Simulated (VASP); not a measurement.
# Formation energies of disilicides

How stable are these compounds against their elements: TiSi2, ZrSi2, VSi2, NbSi2, TaSi2, MoSi2, WSi2, CoSi2, NiSi2 and FeSi2?

Program: VASP 6.6.1. Level of theory: r2SCAN, spin-polarised from a ferromagnetic start (one magnetic atom a cell); plane waves and PAW (Fe, Si), in the first sound run; inputs show where later runs differ. Results are calculated unless marked as measured.

**1. Starting point**

Symmetry: P4/mmm, No. 123, tetragonal system. Conventional cell: a = 2.684 Å, b = 2.684 Å, c = 5.128 Å, α = 90.00°, β = 90.00°, γ = 90.00°. Nearest to Fe lie 8 Si at 2.35 Å. Nearest to Si lie 4 Fe at 2.35 Å and 1 Si at 2.36 Å. Farther neighbours are not listed.

**2. Relax the crystal, r2SCAN**

One member in full, FeSi2: cell and atoms relax.

Level: r2SCAN, spin-polarised from a ferromagnetic start (one magnetic atom a cell); plane waves and PAW (Fe, Si).

Contents of INCAR:

```
SYSTEM = FeSi2
PREC = Accurate
ENCUT = 450
EDIFF = 1E-07
NELM = 120
ISMEAR = 1
SIGMA = 0.1
LREAL = .FALSE.
ALGO = Normal
METAGGA = R2SCAN
LASPH = .TRUE.
NBANDS = 16
ISPIN = 2
MAGMOM = 1 0 0
LMAXMIX = 4
LORBIT = 11
LWAVE = .FALSE.
LCHARG = .FALSE.
KPAR = 2
IBRION = 2
NSW = 40
ISIF = 3
EDIFFG = -0.01
POTIM = 0.4
```

Contents of POSCAR:

```
FeSi2
1.0
    2.6840000000      0.0000000000      0.0000000000
    0.0000000000      2.6840000000      0.0000000000
    0.0000000000      0.0000000000      5.1280000000
Fe Si
1 2
Direct
    0.0000000000      0.0000000000      0.0000000000
    0.5000000000      0.5000000000      0.2700000000
    0.5000000000      0.5000000000      0.7300000000
```

Contents of KPOINTS:

```
Automatic mesh
0
Gamma
12 12 7
0 0 0
```

PAW data sets: Fe and Si (PBE family, release 64).

On the command line:

```
mpirun -np 2 vasp_std
```

Output:

```text
[banner, memory and clock lines left out]
running    2 mpi-ranks, on    1 nodes
[...]
|                                                                             |
|               ----> ADVICE to this user running VASP <----                  |
|                                                                             |
|     You enforced a specific xc type in the INCAR file but a different       |
|     [... a line on the potential file left out ...]
|     I HOPE YOU KNOW WHAT YOU ARE DOING!                                     |
|                                                                             |

 LDA part: xc-table for (None), standard interpolation
 POSCAR, INCAR and KPOINTS ok, starting setup
[...]
entering main loop
       N       E                     dE             d eps       ncg     rms          rms(c)
DAV:   1     0.389444273663E+02    0.38944E+02   -0.63446E+03  7304   0.897E+02
DAV:   2    -0.332620655497E+02   -0.72206E+02   -0.62696E+02  7736   0.186E+02
DAV:   3    -0.361080351653E+02   -0.28460E+01   -0.27794E+01  9656   0.415E+01
DAV:   4    -0.361563930575E+02   -0.48358E-01   -0.48331E-01  8072   0.527E+00
[...]
DAV:  15    -0.325603102665E+02   -0.24631E-06   -0.21792E-06 10016   0.208E-02    0.616E-03
DAV:  16    -0.325603104979E+02   -0.23139E-06   -0.25096E-07  7968   0.626E-03    0.322E-03
DAV:  17    -0.325603104914E+02    0.64613E-08   -0.33954E-08  4616   0.401E-03
   1 F= -.32560310E+02 E0= -.32560250E+02  d E =-.325603E+02  mag=     0.1639
[... from here on, the cycles between the ionic steps are left out ...]
   2 F= -.32562287E+02 E0= -.32562258E+02  d E =-.197675E-02  mag=     0.1706
   3 F= -.32562700E+02 E0= -.32562662E+02  d E =-.238930E-02  mag=     0.1690
   4 F= -.32562721E+02 E0= -.32562696E+02  d E =-.213701E-04  mag=     0.1706
   5 F= -.32562746E+02 E0= -.32562716E+02  d E =-.462091E-04  mag=     0.1699
[...]
reached required accuracy - stopping structural energy minimisation
```

It took 7.9 min on 2 MPI ranks of Intel Xeon Platinum 8488C (Sapphire Rapids), shared host; peak memory 0.43 GiB.

Lines that name or quote the potential files are left out of all logs, and their timing lines are given in words.

From OUTCAR (step 2):

```text
  Total        0.0085832      0.0085832     -0.0005451      0.0000000      0.0000000     -0.0000000
  in kB        0.3740608      0.3740608     -0.0237545      0.0000000      0.0000000     -0.0000000
  external PRESSURE =       0.2414557 kB  Pullay stress =       0.0000000 kB

 POSITION                                       TOTAL-FORCE (eV/Angst)
 -----------------------------------------------------------------------------------
      0.00000      0.00000      0.00000         0.000000      0.000000      0.000000
      1.34233      1.34233      1.38229        -0.000000      0.000000     -0.002810
      1.34233      1.34233      3.71853         0.000000     -0.000000      0.002810
 -----------------------------------------------------------------------------------
    total drift:                                0.000000      0.000000      0.000000

  FREE ENERGIE OF THE ION-ELECTRON SYSTEM (eV)
  ---------------------------------------------------
  free  energy   TOTEN  =       -32.5627459983 eV

  energy  without entropy=      -32.5626553629  energy(sigma->0) =      -32.56271579

 reached required accuracy - stopping structural energy minimisation

 magnetization (x)
# of ion       s       p       d       tot
------------------------------------------
    1       -0.001  -0.007   0.201   0.194
    2       -0.001  -0.004   0.000  -0.006
    3       -0.001  -0.004   0.000  -0.006
--------------------------------------------------
tot         -0.004  -0.015   0.201   0.182

[... 3 further parts left out ...]
[key lines of the parts left out:]
E-fermi :  10.1007
```

Read from the output:

* energy(sigma→0) of the program: -32.5627 eV
* stress, compression positive: xx, yy, zz 0.04, 0.04, 0.00 GPa
* volume: 36.764 Å³
* ionic steps: 5

**3. Density of states, r2SCAN**

Tetrahedra on a denser mesh give the density of states; the gap in the table is that of the relaxation mesh.

Level: r2SCAN, spin-polarised from a ferromagnetic start (one magnetic atom a cell); plane waves and PAW (Fe, Si).

Contents of INCAR:

```
SYSTEM = FeSi2
PREC = Accurate
ENCUT = 450
EDIFF = 1E-06
NELM = 100
ISMEAR = -5
SIGMA = 0.1
LREAL = .FALSE.
ALGO = Normal
METAGGA = R2SCAN
LASPH = .TRUE.
NBANDS = 23
ISPIN = 2
MAGMOM = 1 0 0
LMAXMIX = 4
LORBIT = 11
LWAVE = .FALSE.
LCHARG = .FALSE.
KPAR = 2
NEDOS = 2001
```

Contents of POSCAR:

```
FeSi2
1.0
    2.6846577368      0.0000000000      0.0000000000
    0.0000000000      2.6846577368      0.0000000000
    0.0000000000      0.0000000000      5.1008180859
Fe Si
1 2
Direct
    0.0000000000      0.0000000000      0.0000000000
    0.5000000000      0.5000000000      0.2709935115
    0.5000000000      0.5000000000      0.7290064885
```

Contents of KPOINTS:

```
Automatic mesh
0
Gamma
17 17 9
0 0 0
```

On the command line:

```
mpirun -np 2 vasp_std
```

Output:

```text
[banner, memory and clock lines left out]
running    2 mpi-ranks, on    1 nodes
[...]
[... a notice as in an earlier step ...]

 LDA part: xc-table for (None), standard interpolation
 POSCAR, INCAR and KPOINTS ok, starting setup
[...]
entering main loop
       N       E                     dE             d eps       ncg     rms          rms(c)
DAV:   1     0.423179888481E+02    0.42318E+02   -0.59086E+03 21660   0.623E+02
DAV:   2    -0.321115146930E+02   -0.74430E+02   -0.62851E+02 22598   0.155E+02
DAV:   3    -0.361173332693E+02   -0.40058E+01   -0.38537E+01 25832   0.373E+01
DAV:   4    -0.361641160742E+02   -0.46783E-01   -0.46737E-01 24166   0.374E+00
[...]
DAV:  15    -0.325631750123E+02    0.59634E-05   -0.15772E-06 24331   0.175E-02    0.100E-02
DAV:  16    -0.325631711077E+02    0.39046E-05   -0.36326E-07 13445   0.110E-02    0.335E-03
DAV:  17    -0.325631705079E+02    0.59976E-06   -0.17319E-07 12513   0.488E-03
   1 F= -.32563171E+02 E0= -.32563171E+02  d E =0.000000E+00  mag=     0.1282
|                                                                             |
|           W    W    AA    RRRRR   N    N  II  N    N   GGGG   !!!           |
|           W    W   A  A   R    R  NN   N  II  NN   N  G    G  !!!           |
|           W    W  A    A  R    R  N N  N  II  N N  N  G       !!!           |
|           W WW W  AAAAAA  RRRRR   N  N N  II  N  N N  G  GGG   !            |
|           WW  WW  A    A  R   R   N   NN  II  N   NN  G    G                |
|           W    W  A    A  R    R  N    N  II  N    N   GGGG   !!!           |
|                                                                             |
|     Tetrahedron method does not include variations of the Fermi             |
|     occupations, so forces and stress will be inaccurate. We suggest        |
|     using a different smearing scheme ISMEAR = 1 or 2 for metals in         |
|     relaxations.                                                            |
|                                                                             |
```

It took 8.3 min on 2 MPI ranks; peak memory 0.7 GiB; 17 min of CPU time.

OUTCAR, selected parts (step 3):

```text
  Total       -0.0262778     -0.0262778      0.0021633      0.0000000      0.0000000      0.0000000
  in kB       -1.1452008     -1.1452008      0.0942799      0.0000000      0.0000000      0.0000000
  external PRESSURE =      -0.7320406 kB  Pullay stress =       0.0000000 kB

 POSITION                                       TOTAL-FORCE (eV/Angst)
 -----------------------------------------------------------------------------------
      0.00000      0.00000      0.00000        -0.000000     -0.000000      0.000000
      1.34233      1.34233      1.38229        -0.000000      0.000000     -0.000455
      1.34233      1.34233      3.71853         0.000000     -0.000000      0.000455
 -----------------------------------------------------------------------------------
    total drift:                               -0.000000      0.000000      0.000000

  FREE ENERGIE OF THE ION-ELECTRON SYSTEM (eV)
  ---------------------------------------------------
  free  energy   TOTEN  =       -32.5631705079 eV

  energy  without entropy=      -32.5631705079  energy(sigma->0) =      -32.56317051

 magnetization (x)
# of ion       s       p       d       tot
------------------------------------------
    1       -0.001  -0.007   0.166   0.158
    2       -0.001  -0.004   0.000  -0.005
    3       -0.001  -0.004   0.000  -0.005
--------------------------------------------------
tot         -0.004  -0.015   0.166   0.147

[... 3 further parts left out ...]
[key lines of the parts left out:]
E-fermi :  10.1418
```

Numbers from this step:

- energy(sigma→0) of the program: -32.5632 eV

The run ends at a pressure of -0.07 GPa, with forces up to 4.6e-4 eV/Å.

**4. Reference Fe, r2SCAN**

Level: r2SCAN, spin-polarised from a ferromagnetic start (one magnetic atom a cell); plane waves and PAW (Fe).

System, named by how it was started: Fe. Symmetry: Im-3m, No. 229, cubic system. Conventional cell: a = 2.870 Å, b = 2.870 Å, c = 2.870 Å, α = 90.00°, β = 90.00°, γ = 90.00°. Fe has 8 Fe at 2.49 Å nearest.

Contents of INCAR:

```
SYSTEM = Fe
PREC = Accurate
ENCUT = 450
EDIFF = 1E-07
NELM = 120
ISMEAR = 1
SIGMA = 0.15
LREAL = .FALSE.
ALGO = Normal
METAGGA = R2SCAN
LASPH = .TRUE.
NBANDS = 12
ISPIN = 2
MAGMOM = 2.5
LMAXMIX = 4
LORBIT = 11
LWAVE = .FALSE.
LCHARG = .FALSE.
KPAR = 2
IBRION = 2
NSW = 40
ISIF = 3
EDIFFG = -0.005
POTIM = 0.4
```

Contents of POSCAR:

```
Fe
1.0
   -1.4350000000      1.4350000000      1.4350000000
    1.4350000000     -1.4350000000      1.4350000000
    1.4350000000      1.4350000000     -1.4350000000
Fe
1
Direct
    0.0000000000      0.0000000000      0.0000000000
```

Contents of KPOINTS:

```
Automatic mesh
0
Gamma
20 20 20
0 0 0
```

PAW data sets: Fe (PBE family, release 64).

On the command line:

```
mpirun -np 2 vasp_std
```

Output:

```text
[banner, memory and clock lines left out]
running    2 mpi-ranks, on    1 nodes
[...]
[... a notice as in an earlier step ...]

 LDA part: xc-table for (None), standard interpolation
 POSCAR, INCAR and KPOINTS ok, starting setup
[...]
entering main loop
       N       E                     dE             d eps       ncg     rms          rms(c)
DAV:   1     0.137015448447E+02    0.13702E+02   -0.36930E+03 13284   0.736E+02
DAV:   2    -0.151130799274E+02   -0.28815E+02   -0.26259E+02 12828   0.130E+02
DAV:   3    -0.158930108448E+02   -0.77993E+00   -0.77650E+00 14140   0.248E+01
DAV:   4    -0.158963776287E+02   -0.33668E-02   -0.33664E-02 13652   0.148E+00
[...]
DAV:  15    -0.143592932690E+02    0.14101E-05   -0.10347E-06 14296   0.109E-02    0.319E-03
DAV:  16    -0.143592930997E+02    0.16932E-06   -0.96421E-08  7552   0.258E-03    0.165E-03
DAV:  17    -0.143592930972E+02    0.24323E-08   -0.10495E-07  6488   0.246E-03
   1 F= -.14359293E+02 E0= -.14359471E+02  d E =-.143593E+02  mag=     2.6488
[...]
2 F= -.14359451E+02 E0= -.14359601E+02  d E =-.157469E-03  mag=     2.6463
 trial-energy change:   -0.000157  1 .order   -0.000130   -0.001014    0.000754
 step:   0.5959(harm=  0.5736)  dis= 0.00000  next Energy=   -14.359601 (dE=-0.308E-03)
[...]
N       E                     dE             d eps       ncg     rms          rms(c)
DAV:   1    -0.143609383233E+02   -0.14878E-02   -0.26677E-02 14048   0.244E+00    0.351E-01
DAV:   2    -0.143596429275E+02    0.12954E-02   -0.10211E-02 14196   0.124E+00    0.366E-01
DAV:   3    -0.143596312457E+02    0.11682E-04   -0.35571E-04 14200   0.234E-01    0.140E-01
DAV:   4    -0.143596114985E+02    0.19747E-04   -0.13894E-05 14400   0.526E-02    0.345E-02
DAV:   5    -0.143595990478E+02    0.12451E-04   -0.16725E-05 14388   0.311E-02    0.624E-03
DAV:   6    -0.143595997912E+02   -0.74341E-06   -0.56778E-07 13424   0.765E-03    0.297E-03
DAV:   7    -0.143596002773E+02   -0.48610E-06   -0.84165E-08  7692   0.373E-03    0.112E-03
DAV:   8    -0.143596004556E+02   -0.17826E-06   -0.18837E-08  6704   0.141E-03    0.217E-04
DAV:   9    -0.143596004277E+02    0.27895E-07   -0.22637E-09  6236   0.457E-04
   3 F= -.14359600E+02 E0= -.14359769E+02  d E =-.307330E-03  mag=     2.6475
[...]
reached required accuracy - stopping structural energy minimisation
```

It took 5.5 min on 2 MPI ranks; peak memory 0.3 GiB; 11 min of CPU time.

OUTCAR, selected parts (step 4):

```text
  Total        0.0028681      0.0028681      0.0028681      0.0000000      0.0000000      0.0000000
  in kB        0.3912841      0.3912841      0.3912841      0.0000000      0.0000000      0.0000000
  external PRESSURE =       0.3912841 kB  Pullay stress =       0.0000000 kB

 POSITION                                       TOTAL-FORCE (eV/Angst)
 -----------------------------------------------------------------------------------
      0.00000     -0.00000      0.00000         0.000000      0.000000      0.000000
 -----------------------------------------------------------------------------------
    total drift:                                0.000000      0.000000      0.000000

  FREE ENERGIE OF THE ION-ELECTRON SYSTEM (eV)
  ---------------------------------------------------
  free  energy   TOTEN  =       -14.3596004277 eV

  energy  without entropy=      -14.3601052048  energy(sigma->0) =      -14.35976869

 magnetization (x)
# of ion       s       p       d       tot
------------------------------------------
    1       -0.012  -0.118   2.847   2.716

[... 1 part as in an earlier step ...]

[... 3 further parts left out ...]
[key lines of the parts left out:]
E-fermi :   5.5003
```

Read from the output:

```
energy(sigma→0) of the program : -14.3598 eV
stress, compression positive   : xx, yy, zz 0.04, 0.04, 0.04 GPa
volume                         : 11.744 Å³
ionic steps                    : 3
```

(Part 1 of 2 ends here.)

[Lines on the potential files, build, host, timing and source positions are cut from VASP's logs without a mark.]

[Logs are printed without paths, hosts, clocks, repeated set-up lines and the standing remarks that a program may print on its own settings, such as how far it seeks lower states.]

[Hosts, paths, dates, database ids (printed as entryN), source tags and the programs' standing remarks are cut or masked in the printed files.]

[In band tables of VASP the shares of atoms and orbitals are scaled to a sum of 1 inside the atoms' spheres.]
